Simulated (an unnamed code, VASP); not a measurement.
# Ga2O3 (C2/m): VASP beside the unnamed code

One calculation is typed for both programs; each brings its own data sets. How far apart do they land? The cell is taken from a series of runs on this material, whose earlier steps may have relaxed, scaled, displaced or heated it; both programs get it as it stands.

Program: the unnamed code. Level of theory: plane waves, with VASP 6.6.1 beside it; r2SCAN. Results are calculated unless marked as measured.

**1. The starting structure**

Symmetry: C2/m, No. 12, monoclinic system. Conventional cell: a = 12.253 Å, b = 3.039 Å, c = 5.808 Å, α = 90.00°, β = 103.80°, γ = 90.00°. Ga has 6 O at 1.94 to 2.08 Å nearest. Nearest to Ga lie 4 O at 1.83 to 1.87 Å. O has 3 Ga at 1.84 to 1.94 Å nearest. Nearest to O lie 4 Ga at 1.87 to 2.08 Å. O has 3 Ga at 1.83 to 1.94 Å nearest. Farther neighbours and most contacts between anions are not listed.

As a file:

```xyz
10
Lattice="6.1266 -1.5195 -0.0026 6.1266 1.5195 -0.0026 -1.3835 0.0000 5.6410" Properties=species:S:1:pos:R:3 pbc="T T T"
Ga    3.2335    0.0000    3.8654
Ga    7.6363    0.0000    1.7704
Ga   10.8602    0.0000    1.1527
Ga    0.0096    0.0000    4.4830
O     5.1435    0.0000    4.1931
O     5.7262    0.0000    1.4426
O     9.5255    0.0000    2.4578
O     1.3442    0.0000    3.1779
O     1.8609    0.0000    0.6147
O     9.0088    0.0000    5.0210
```

**2. VASP: single point, r2SCAN**

A single point takes one fixed geometry, so differences don't come from the geometry; what else differs is listed under the comparison.

Lines of VASP's logs that name or quote its potential files are left out.

Input file INCAR:

```
SYSTEM = Ga2O3
PREC = Accurate
ENCUT = 580
EDIFF = 1E-06
NELM = 120
ISMEAR = -1
SIGMA = 0.01
LREAL = .FALSE.
ALGO = Normal
METAGGA = R2SCAN
LASPH = .TRUE.
NBANDS = 54
LORBIT = 11
LWAVE = .FALSE.
LCHARG = .FALSE.
ISIF = 2
GGA_COMPAT = .FALSE.
EFERMI = MIDGAP
LMIXTAU = .TRUE.
KPAR = 4
```

Input file POSCAR:

```
Ga2O3
1.0
    6.1265954155     -1.5194804787     -0.0026150466
    6.1265954155      1.5194804787     -0.0026150466
   -1.3834622942      0.0000000000      5.6409524212
Ga O
4 6
Direct
    0.3412900000      0.3412900000      0.6855500000
    0.6587100000      0.6587100000      0.3144500000
    0.9094800000      0.9094800000      0.2051900000
    0.0905200000      0.0905200000      0.7948100000
    0.5037500000      0.5037500000      0.7438000000
    0.4962500000      0.4962500000      0.2562000000
    0.8266700000      0.8266700000      0.4364800000
    0.1733300000      0.1733300000      0.5635200000
    0.1641900000      0.1641900000      0.1091200000
    0.8358100000      0.8358100000      0.8908800000
```

Input file KPOINTS:

```
Automatic mesh
0
Gamma
9 9 5
0 0 0
```

The projector-augmented-wave data sets are Ga_d and O (PBE family, release 64).

Started as:

```
$ mpirun -np 4 vasp_std
```

Numbers of over 12 decimals in the logs are rounded to 6 here.

The log of the run:

```text
[banner, memory and clock lines left out]
running    4 mpi-ranks, on    1 nodes
 distrk:  each k-point on    1 cores,    4 groups
 distr:  one band on    1 cores,    1 groups

 POSCAR found type information on POSCAR GaO
 POSCAR found :  2 types and      10 ions
|                                                                             |
|               ----> ADVICE to this user running VASP <----                  |
|                                                                             |
|     You enforced a specific xc type in the INCAR file but a different       |
|     [... a line on the potential file left out ...]
|     I HOPE YOU KNOW WHAT YOU ARE DOING!                                     |
|                                                                             |

 LDA part: xc-table for (None), standard interpolation
 POSCAR, INCAR and KPOINTS ok, starting setup
 FFT: planning ... GRIDC
 FFT: planning ... GRID_SOFT
 FFT: planning ... GRID
 WAVECAR not read
 entering main loop
       N       E                     dE             d eps       ncg     rms          rms(c)
DAV:   1     0.124421032376E+04    0.12442E+04   -0.43955E+04 14596   0.328E+03
DAV:   2     0.164850227514E+03   -0.10794E+04   -0.10185E+04 12652   0.881E+02
DAV:   3    -0.106162333862E+03   -0.27101E+03   -0.26251E+03 14410   0.281E+02
DAV:   4    -0.128425475143E+03   -0.22263E+02   -0.22022E+02 15106   0.864E+01
DAV:   5    -0.129278442057E+03   -0.85297E+00   -0.85107E+00 16348   0.172E+01    0.161E+01
DAV:   6    -0.109203888926E+03    0.20075E+02   -0.20467E+01 20962   0.596E+01    0.460E+00
DAV:   7    -0.100892387311E+03    0.83115E+01   -0.35289E+00 15804   0.127E+01    0.320E+00
DAV:   8    -0.112298687817E+03   -0.11406E+02   -0.44218E+00 19076   0.237E+01    0.222E+00
DAV:   9    -0.105107116008E+03    0.71916E+01   -0.11094E+00 14376   0.117E+01    0.119E+00
DAV:  10    -0.102564099997E+03    0.25430E+01   -0.84295E-01 12540   0.570E+00    0.492E-01
DAV:  11    -0.102356673437E+03    0.20743E+00   -0.76378E-01 12702   0.601E+00    0.252E-01
DAV:  12    -0.102423302434E+03   -0.66629E-01   -0.48174E-02 17844   0.152E+00    0.274E-01
DAV:  13    -0.102439500749E+03   -0.16198E-01   -0.38651E-03 19194   0.150E+00    0.180E-01
DAV:  14    -0.102454360275E+03   -0.14860E-01   -0.17402E-02 18596   0.179E+00    0.729E-02
DAV:  15    -0.102456329469E+03   -0.19692E-02   -0.41325E-03 16004   0.101E+00    0.226E-02
DAV:  16    -0.102455748372E+03    0.58110E-03   -0.10882E-03 13612   0.325E-01    0.149E-02
DAV:  17    -0.102456451429E+03   -0.70306E-03   -0.55356E-04 13934   0.229E-01    0.100E-02
DAV:  18    -0.102456463920E+03   -0.12491E-04   -0.10075E-04 15678   0.101E-01    0.957E-03
DAV:  19    -0.102456559038E+03   -0.95118E-04   -0.78632E-05 13584   0.688E-02    0.306E-03
DAV:  20    -0.102456589768E+03   -0.30729E-04   -0.96165E-06 13984   0.257E-02    0.186E-03
DAV:  21    -0.102456595554E+03   -0.57862E-05   -0.26220E-06 12738   0.179E-02    0.312E-03
DAV:  22    -0.102456595968E+03   -0.41458E-06   -0.12820E-06  8966   0.187E-02
   1 F= -.10245660E+03 E0= -.10245660E+03  d E =0.000000E+00
```

Hardware: 4 MPI ranks of Intel Xeon 6975P-C (Granite Rapids), shared host.

From OUTCAR (step 2):

```text
ion  position               nearest neighbor table
   1  0.341  0.341  0.686-   5 1.94  10 1.94  10 1.94   8 2.01   7 2.08   7 2.08
   2  0.659  0.659  0.314-   6 1.94   9 1.94   9 1.94   7 2.01   8 2.08   8 2.08
   3  0.909  0.909  0.205-  10 1.83   6 1.84   6 1.84   7 1.87
   4  0.091  0.091  0.795-   9 1.83   5 1.84   5 1.84   8 1.87
   5  0.504  0.504  0.744-   4 1.84   4 1.84   1 1.94
   6  0.496  0.496  0.256-   3 1.84   3 1.84   2 1.94
   7  0.827  0.827  0.436-   3 1.87   2 2.01   1 2.08   1 2.08
   8  0.173  0.173  0.564-   4 1.87   1 2.01   2 2.08   2 2.08
   9  0.164  0.164  0.109-   4 1.83   2 1.94   2 1.94
  10  0.836  0.836  0.891-   3 1.83   1 1.94   1 1.94

  LATTYP: Found a base centered monoclinic cell.
 ALAT       =    12.2531919472
 B/A-ratio  =     0.2480138213
 C/A-ratio  =     0.4740091146
 COS(beta)  =    -0.2386088462

 Subroutine GETGRP returns: Found  4 space group operations
 (whereof  4 operations were pure point group operations)

The static configuration has the point symmetry C_2h.

 Found    115 irreducible k-points:

   k-points           NKPTS =    115   k-points in BZ     NKDIM =    115   number of bands    NBANDS=     54

   dimension x,y,z NGX =    50 NGY =   50 NGZ =   48
   dimension x,y,z NGXF=   100 NGYF=  100 NGZF=   96

   ENCUT  =  580.0 eV  42.63 Ry    6.53 a.u.  12.40 12.40 11.41*2*pi/ulx,y,z

   NELECT =      88.0000    total number of electrons

 k-points in reciprocal lattice and weights: Automatic mesh
   0.00000000  0.00000000  0.00000000       0.002
   0.11111111 -0.00000000  0.00000000       0.010
   0.22222222 -0.00000000  0.00000000       0.010
   0.33333333 -0.00000000  0.00000000       0.010
   0.44444444 -0.00000000  0.00000000       0.010
   0.11111111  0.11111111  0.00000000       0.005
   0.22222222  0.11111111  0.00000000       0.010
   0.33333333  0.11111111  0.00000000       0.010
   0.44444444  0.11111111  0.00000000       0.010
[...]
-0.11111111 -0.22222222  0.40000000       0.010
  -0.11111111 -0.11111111  0.40000000       0.005

 average (electrostatic) potential at core
       1 -69.1365       2 -69.1365       3 -69.2301       4 -69.2301       5 -73.7735
       6 -73.7735       7 -73.9208       8 -73.9208       9 -73.4697      10 -73.4697

 E-fermi :   4.9062

 k-point     1 :       0.0000    0.0000    0.0000
  band No.  band energies     occupation
    ...
     40       2.7280      2.00000
     41       2.7323      2.00000
     42       2.9183      2.00000
     43       3.1253      2.00000
     44       3.3747      2.00000
     45       6.4148      0.00000
     46       9.7801      0.00000
     47      10.8354      0.00000
     48      10.9307      0.00000
     49      11.9627      0.00000
    ...

 k-point     2 :       0.1111   -0.0000    0.0000
  band No.  band energies     occupation
    ...
     40       2.4180      2.00000
     41       2.5507      2.00000
     42       2.8565      2.00000
     43       3.0543      2.00000
     44       3.3721      2.00000
     45       7.0946      0.00000
     46      10.0025      0.00000
     47      11.1159      0.00000
     48      11.2896      0.00000
     49      12.3583      0.00000
    ...

 k-point     3 :       0.2222   -0.0000    0.0000
  band No.  band energies     occupation
    ...
     40       2.2488      2.00000
     41       2.3704      2.00000
     42       2.6813      2.00000
     43       2.9152      2.00000
     44       3.3540      2.00000
     45       8.4215      0.00000
     46      10.3542      0.00000
     47      11.1956      0.00000
     48      12.1838      0.00000
     49      12.5102      0.00000
    ...

  Total        1.0333107      1.2698012      1.0733521      0.0000000      0.0000000      0.0270315
  in kB       15.7648641     19.3729178     16.3757617      0.0000000      0.0000000      0.4124101
  external PRESSURE =      17.1711812 kB  Pullay stress =       0.0000000 kB

  energy-cutoff  :      580.00
  volume of cell :      105.01
      direct lattice vectors                 reciprocal lattice vectors
     6.126595415 -1.519480479 -0.002615047     0.081619939 -0.329059838  0.020017561
     6.126595415  1.519480479 -0.002615047     0.081619939  0.329059838  0.020017561
    -1.383462294  0.000000000  5.640952421     0.000075675  0.000000000  0.177293588

 POSITION                                       TOTAL-FORCE (eV/Angst)
 -----------------------------------------------------------------------------------
      3.23346      0.00000      3.86537         0.008157      0.000000     -0.045134
      7.63627      0.00000      1.77035        -0.008157      0.000000      0.045134
     10.86016      0.00000      1.15271        -0.040701      0.000000     -0.001773
      0.00957      0.00000      4.48301         0.040701      0.000000      0.001773
      5.14353      0.00000      4.19311        -0.082574      0.000000     -0.032683
      5.72620      0.00000      1.44262         0.082574      0.000000      0.032683
      9.52549      0.00000      2.45784        -0.030858      0.000000      0.055225
      1.34424      0.00000      3.17788         0.030858      0.000000     -0.055225
      1.86089      0.00000      0.61468         0.064459      0.000000      0.040753
      9.00884      0.00000      5.02104        -0.064459      0.000000     -0.040753
 -----------------------------------------------------------------------------------
    total drift:                               -0.000000     -0.000000      0.000000

  FREE ENERGIE OF THE ION-ELECTRON SYSTEM (eV)
  ---------------------------------------------------
  free  energy   TOTEN  =      -102.4565959683 eV

  energy  without entropy=     -102.4565959683  energy(sigma->0) =     -102.45659597

 total charge
# of ion       s       p       d       tot
------------------------------------------
    1        0.614   0.692  10.262  11.568
    2        0.614   0.692  10.262  11.568
    3        0.695   0.844  10.289  11.828
    4        0.695   0.844  10.289  11.828
    5        1.551   3.577   0.000   5.128
    6        1.551   3.577   0.000   5.128
    7        1.558   3.540   0.000   5.099
    8        1.558   3.540   0.000   5.099
    9        1.554   3.547   0.000   5.101
   10        1.554   3.547   0.000   5.101
--------------------------------------------------
tot         11.943  24.402  41.101  77.447

[... 3 further parts left out ...]
```

The run ends at a pressure of 1.72 GPa, with forces up to 0.089 eV/Å.

**3. The unnamed code: single point, r2SCAN**

The unnamed code runs on its PAW soft_1 files.

The same cell, functional, mesh and smearing now go to the unnamed code.

Input file input.yaml:

```yaml
crystal:
  lattice:
    - [6.1265954155, -1.5194804787, -0.0026150466]
    - [6.1265954155, 1.5194804787, -0.0026150466]
    - [-1.3834622942, 0.0, 5.6409524212]
  atoms:
    - { symbol: Ga, position: [0.3412914738, 0.3412914738, 0.6855455686] }
    - { symbol: Ga, position: [0.6587085262, 0.6587085262, 0.3144544314] }
    - { symbol: Ga, position: [0.9094760976, 0.9094760976, 0.2051927019] }
    - { symbol: Ga, position: [0.0905239024, 0.0905239024, 0.7948072981] }
    - { symbol: O, position: [0.5037459962, 0.5037459962, 0.7438036944] }
    - { symbol: O, position: [0.4962540038, 0.4962540038, 0.2561963056] }
    - { symbol: O, position: [0.8266685284, 0.8266685284, 0.4364762482] }
    - { symbol: O, position: [0.1733314716, 0.1733314716, 0.5635237518] }
    - { symbol: O, position: [0.1641900411, 0.1641900411, 0.1091184621] }
    - { symbol: O, position: [0.8358099589, 0.8358099589, 0.8908815379] }
basis:
  ecutwfc: 500
  xc_grid: 2
hamiltonian:
  xc: r2scan
  pseudopotentials: { kind: paw, paw: { folder: soft_1 } }
kpoints:
  mp_grid: { grid: [9, 9, 5] }
scf:
  occupations: { method: fermi_dirac, width: 0.01 }
  max_iter: 100
  lower_state_search: "off"
checkpoint:
  write: "../dense.run"
  compress: false
  write_wavefunctions: false
  write_every: 100000
```

Started as:

```
$ dft run input.yaml --threads 32 --pin off --max-ram 84787MiB --backend cuda --events-out ev --progress --plain --runs-dir out --max-vram 78GiB
```

The log of the run:

```text
basis.fft_grid_basis auto: the FFT boxes are laid along the combinations [[1, -1, 0], [0, 1, 0], [0, 0, 1]] of the cell's own vectors, 3.039, 6.312 and 5.808 Å long. The dense box has 24×48×45 points. Along the cell's own vectors, as sized, it would have 48×48×45, 2.00 times as many. Of the 4 symmetry operations that the crystal satisfies within crystal.symmetry.tolerance (time reversal apart; of a slab, those that k
Engine: dft, aarch64-unknown-linux-gnu
Pseudopotentials: kind: paw
Pseudopotential: Ga, paw, valence charge 13, recommended cutoff 500 eV (meta_gga), soft_1/Ga.paw
Pseudopotential: O, paw, valence charge 6, recommended cutoff 500 eV (meta_gga), soft_1/O.paw
Functional definition: r2SCAN
  parameter k0 = 0.174
  parameter k1 = 0.065
  parameter a1 = 4.9479
  exchange = r2scan_x(k0 = k0, k1 = k1, a1 = a1)
  correlation = r2scan_c
device memory: the entry about to start is reckoned to put 11.0 GiB on a device that reports 168.8 GiB free (of which the cap on the GPU budget leaves the run 78.0 GiB)
GPU FFT provider: cuFFT
GPU libraries: cuBLAS 13.8.1, cuFFT 12.4.0, cuSOLVER 12.3.2
GPU matrix products: emulated (plane waves: as basis.precision tells), large ones in fixed point in workspaces of 1.00 GiB
Crystal: 10 atoms, lattice volume = 105.015 Å³
Basis set: ecut = 500 eV, 2667 PW (Γ), FFT grids on a1−a2, a2, a3, exchange–correlation on 48×96×90 points (8 copies of the dense FFT grid, shifted against one another)
Bands: 54, of which v1, the nominal top of the filled ones, is band 44 counted from 1 (43 counted from 0)
Symmetry: 4 space group operations
Space group: C2/m (ITA 12), of the structure as read, at distance tolerance 4.7e-5 Å
k-points: 115 of 405
Non-local potential: Ga, projectors of the file, l = 0: 2, l = 1: 2, l = 2: 3, l = 3: 1
Non-local potential: O, projectors of the file, l = 0: 2, l = 1: 2, l = 2: 1
PAW form: soft (Blöchl's): semilocal exchange-correlation on the pseudo side does not see the compensation charge
PAW frozen core: Ga, regenerated for the run's functional (the file was generated under x = pbe(κ = 0.804, μ = 0.219515), c = pbe(β = 0.066725))
PAW frozen core: O, regenerated for the run's functional (the file was generated under x = pbe(κ = 0.804, μ = 0.219515), c = pbe(β = 0.066725))
PAW one-centre angular grid: Ga, 590 points (default); XC on 160 Gauss nodes
PAW one-centre angular grid: O, 302 points (default); XC on 160 Gauss nodes
Initial density: superposition of atomic densities (chi_scale 0.1, normalization cell, long waves kept (reshape's long-wave potential 0.03 eV rms))
Initial wavefunctions: pseudopotential atomic-orbital guess
GPU buffer pool allocated for 51840 grid points (all kernels)
GPU transforms: local potential: pruned to the plane-wave sphere, on 24×45×45; band sums: pruned to the plane-wave sphere, on 24×48×45
Functional: x = r2scan, c = r2scan; τ floored in thin density (d = 2e-4 eV/Å³)
SCF iter   1: F=-18575.891861 eV  HF=-18579.957279 eV  |Δ(HF+E_count)|=         —  Δρ=1.31e-1  dr2=8.72e0  dr2_τ=6.54e-1  Hψ=22151
preconditioner: auto → Resta (q_TF=auto, 2.649 Å⁻¹)  ε∞=3.9  [insulator: Δε(μ)=3.315 eV  Ē_g=19.958 eV  σ=0.010 eV  W_gap=1.00  n_scr=34 (ndim 8)  ℏωp=34.0 eV  f_vac=0.000  D(μ)=0.00/eV (n_scr^D=0)  ε∞_Penn≈3.9]
SCF iter   2: F=-18577.703805 eV  HF=-18578.216291 eV  |Δ(HF+E_count)|=    1.74e0  Δρ=6.09e-2  dr2=1.81e0  dr2_τ=6.76e-2  Hψ=13354
SCF iter   3: F=-18577.773393 eV  HF=-18577.916942 eV  |Δ(HF+E_count)|=   2.99e-1  Δρ=1.66e-2  dr2=1.99e-1  dr2_τ=8.86e-3  Hψ=10710
automatic band count: iteration 3 solves 52 bands in place of 54: the levels show a gap, and the empty bands left out lie too high to hold charge; the band table lists the bands solved (type scf.n_extra_bands for more)
SCF iter   4: F=-18577.865932 eV  HF=-18577.857770 eV  |Δ(HF+E_count)|=   5.92e-2  Δρ=4.73e-3  dr2=1.59e-2  dr2_τ=9.67e-4  Hψ=11328
SCF iter   5: F=-18577.869447 eV  HF=-18577.870274 eV  |Δ(HF+E_count)|=   1.25e-2  Δρ=2.44e-3  dr2=3.74e-3  dr2_τ=4.68e-4  Hψ=11815
SCF iter   6: F=-18577.870798 eV  HF=-18577.870763 eV  |Δ(HF+E_count)|=   4.89e-4  Δρ=3.99e-4  dr2=1.21e-4  dr2_τ=6.26e-6  Hψ=11252
SCF iter   7: F=-18577.870767 eV  HF=-18577.870802 eV  |Δ(HF+E_count)|=   3.90e-5  Δρ=2.22e-4  dr2=3.78e-5  dr2_τ=4.10e-6  Hψ=11447
SCF iter   8: F=-18577.871085 eV  HF=-18577.871086 eV  |Δ(HF+E_count)|=   2.84e-4  Δρ=6.08e-5  dr2=2.76e-6  dr2_τ=1.56e-7  Hψ=10842
SCF iter   9: F=-18577.871086 eV  HF=-18577.871086 eV  |Δ(HF+E_count)|=   1.10e-8  Δρ=1.21e-5  dr2=1.10e-7  dr2_τ=9.15e-9  Hψ=10735
SCF iter  10: F=-18577.871086 eV  HF=-18577.871086 eV  |Δ(HF+E_count)|=   2.53e-8  Δρ=6.68e-6  dr2=3.19e-8  dr2_τ=2.63e-9  Hψ=14499
SCF 1 converged in 10 iterations: F = -18577.871086 eV  dr2 = 3.19e-8
  greatest PAW one-centre occupation: 0.997 electrons in one spin orbital (limit 2), on the Ga atom at site 0 (counted from 0), in its partial waves of l = 2
SCF converged after 10 iterations
Free energy (F): -18577.871086 eV
Harris-Foulkes:  -18577.871086 eV  (|F-HF|=5.72e-8)
Internal energy: -18577.871086 eV  (E = F + TS)
E sigma→0 (E₀):  -18577.871086 eV
Fermi energy:    9.184432 eV
--- Per-component energies (eV) ---
  E_band       = -160.935230
  E_kinetic    = 1467.823504
  E_local      = -7012.760625  (includes V_loc(G=0)·N_el)
  E_nonlocal   = -26.175776
  E_hartree    = 4113.744940
  E_xc         = -651.098873
  E_vxc        = -836.423573  (∫ρ·V_xc dr)
  E_paw        = -9056.832827  (= ΣΔE_a)
  E_vpaw       = -2030.968726  (= ΣTr[D̂ρ^β])
  E_aug_tail   = 0.001753  (compensation charges beyond the density's cutoff)
  E_vtau       = 50.081833  (kinetic-family band-sum trace: ∫τ·v_τ [+ j·A + Jᵃ·Aᵃ] dr)
  E_ewald      = -7409.769273
  E_core_change = -2.803908  (= ΣΔE_core)
  E_smearing   = -0.000000  (= −TS)
  E_closure    = -0.000000  (closes the sum)
  Σ components = -18577.871086   (vs F -18577.871086, Δ=0.00e0)
```

Elapsed: 2.4 s, on 1 × NVIDIA GB200 (shared by up to 2 runs) with 32 threads of Arm Neoverse V2, shared host; peak memory 1.1 GiB.

**4. Differences**

Known differences besides the potentials themselves: VASP keeps PBE cores, the unnamed code makes them for the functional; the cutoff is 500 eV in the unnamed code and 580 eV in VASP. Total energies have different zeros and are not compared.

Compared:

| quantity | unnamed code | VASP | difference |
| --- | --- | --- | --- |
| gap on the k mesh (eV) | 3.045 | 3.017 | +0.028 |

A gap on the mesh is an upper bound, since the band edges may lie between its points.

**5. What came out**

| Property | Result |
| --- | --- |
| difference in gap on the k mesh (single point, r2SCAN) | 0.028 eV |

**Reading.** The difference in gap on the k mesh is 0.028 eV (single point, r2SCAN), within the 0.08 eV picked in this series as the mark of a large difference. 1 further pair of this series is not shown here. How closely two codes agree says nothing of how well the functional describes the real material.

[Lines on the potential files, build, host, timing and source positions are cut from VASP's logs without a mark.]

[Logs are printed without paths, hosts, clocks, repeated set-up lines and the standing remarks that a program may print on its own settings, such as how far it seeks lower states.]

[Hosts, paths, dates, database ids (printed as entryN), source tags and the programs' standing remarks are cut or masked in the printed files.]

[VASP runs that did not converge can be left out without a line of their own.]
